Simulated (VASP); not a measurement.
# From VASP inputs to the unnamed code: TaCuN2 (strained measured structure)

INCAR

```
IBRION = -1
SIGMA = 0.02
LCHARG = .TRUE.
LELF = .TRUE.
ISMEAR = -1
EDIFF = 1E-7
LWAVE = .FALSE.
NELM = 120
GGA = PE
NBANDS = 24
NSW = 0
LASPH = .TRUE.
ENCUT = 520
ISIF = 2
LREAL = .FALSE.
PREC = Accurate
```

KPOINTS

```
KPOINTS created by Atomic Simulation Environment
0
Gamma
10 10 10
0 0 0
```

KPOINTS_OPT

```
special points
9
Reciprocal
0.0000000000 0.0000000000 0.0000000000 1
0.5000000000 0.5000000000 0.5000000000 1
0.8170293873 0.1829706127 0.5000000000 1
0.5000000000 -0.1829706127 0.1829706127 1
0.5000000000 0.0000000000 0.0000000000 1
0.3414853064 -0.3414853064 0.0000000000 1
0.6585146936 0.0000000000 0.3414853064 1
0.5000000000 0.0000000000 0.5000000000 1
0.0000000000 0.0000000000 0.5000000000 1
```

POSCAR

```
Ta Cu N
 1.0000000000000000
     1.5697417312790038    0.9062908111121221    5.8283286421999998
    -1.5697417312790038    0.9062908111121221    5.8283286421999998
     0.0000000000000000   -1.8125816222242441    5.8283286421999998
 Ta  Cu  N
   1   1   2
Cartesian
  0.0000000000000000  0.0000000000000000  8.7424929633000019
 -0.0000000000000000 -0.0000000000000000 -0.0000000000000000
 -0.0000000000000000  0.0000000000000000  1.8553735143857164
 -0.0000000000000001  0.0000000000000001 15.6296124122142857
```

VASP ran with the recommended PBE PAW datasets (32 valence electrons in the cell).

Problem. Write an unnamed-code input for this cell and level of theory.

Solution. 

```yaml
crystal:
  lattice:
    - [1.5697417313, 0.9062908111, 5.8283286422]
    - [-1.5697417313, 0.9062908111, 5.8283286422]
    - [0.0, -1.8125816222, 5.8283286422]
  atoms:
    - { symbol: Ta, position: [0.5, 0.5, 0.5] }
    - { symbol: Cu, position: [0.0, 0.0, 0.0] }
    - { symbol: "N", position: [0.1061123825, 0.1061123825, 0.1061123825] }
    - { symbol: "N", position: [0.8938876175, 0.8938876175, 0.8938876175] }
kpoints:
  mp_grid: { grid: [10, 10, 10] }
  band_path:
    path:
      - [0.0, 0.0, 0.0]
      - [0.5, 0.5, 0.5]
      - [0.8170293873, 0.1829706127, 0.5]
      - [0.5, -0.1829706127, 0.1829706127]
      - [0.5, 0.0, 0.0]
      - [0.3414853064, -0.3414853064, 0.0]
      - [0.6585146936, 0.0, 0.3414853064]
      - [0.5, 0.0, 0.5]
      - [0.0, 0.0, 0.5]
    npoints: 1
hamiltonian:
  xc: pbe
scf:
  occupations: { method: fermi_dirac, width: 0.02 }
  n_extra_bands: 5
output:
  forces: true
  stress: true
  eigenvalues: true
```

Other inputs would serve too.

```json
{"": "gap between bands v and c", "VASP": "0.51 eV", "unnamed code": "0.51 eV"}
{"": "least direct gap", "VASP": "0.85 eV", "unnamed code": "0.83 eV"}
{"": "pressure", "VASP": "3.2 GPa", "unnamed code": "2.6 GPa"}
{"": "largest force", "VASP": "0.16 eV/Å", "unnamed code": "0.15 eV/Å"}
```

Datasets and cutoffs are each program's own. VASP's cell holds 32 valence electrons and the unnamed code's 42. The unnamed code's stress includes a Pulay correction; VASP's doesn't.

Cost: the PBE single point behind this (4 atoms in its input) needed 7.9 min on one MPI rank of Intel Xeon Platinum 8488C. Launch command: `mpirun -np 1 vasp_std`. The host was shared with other jobs.
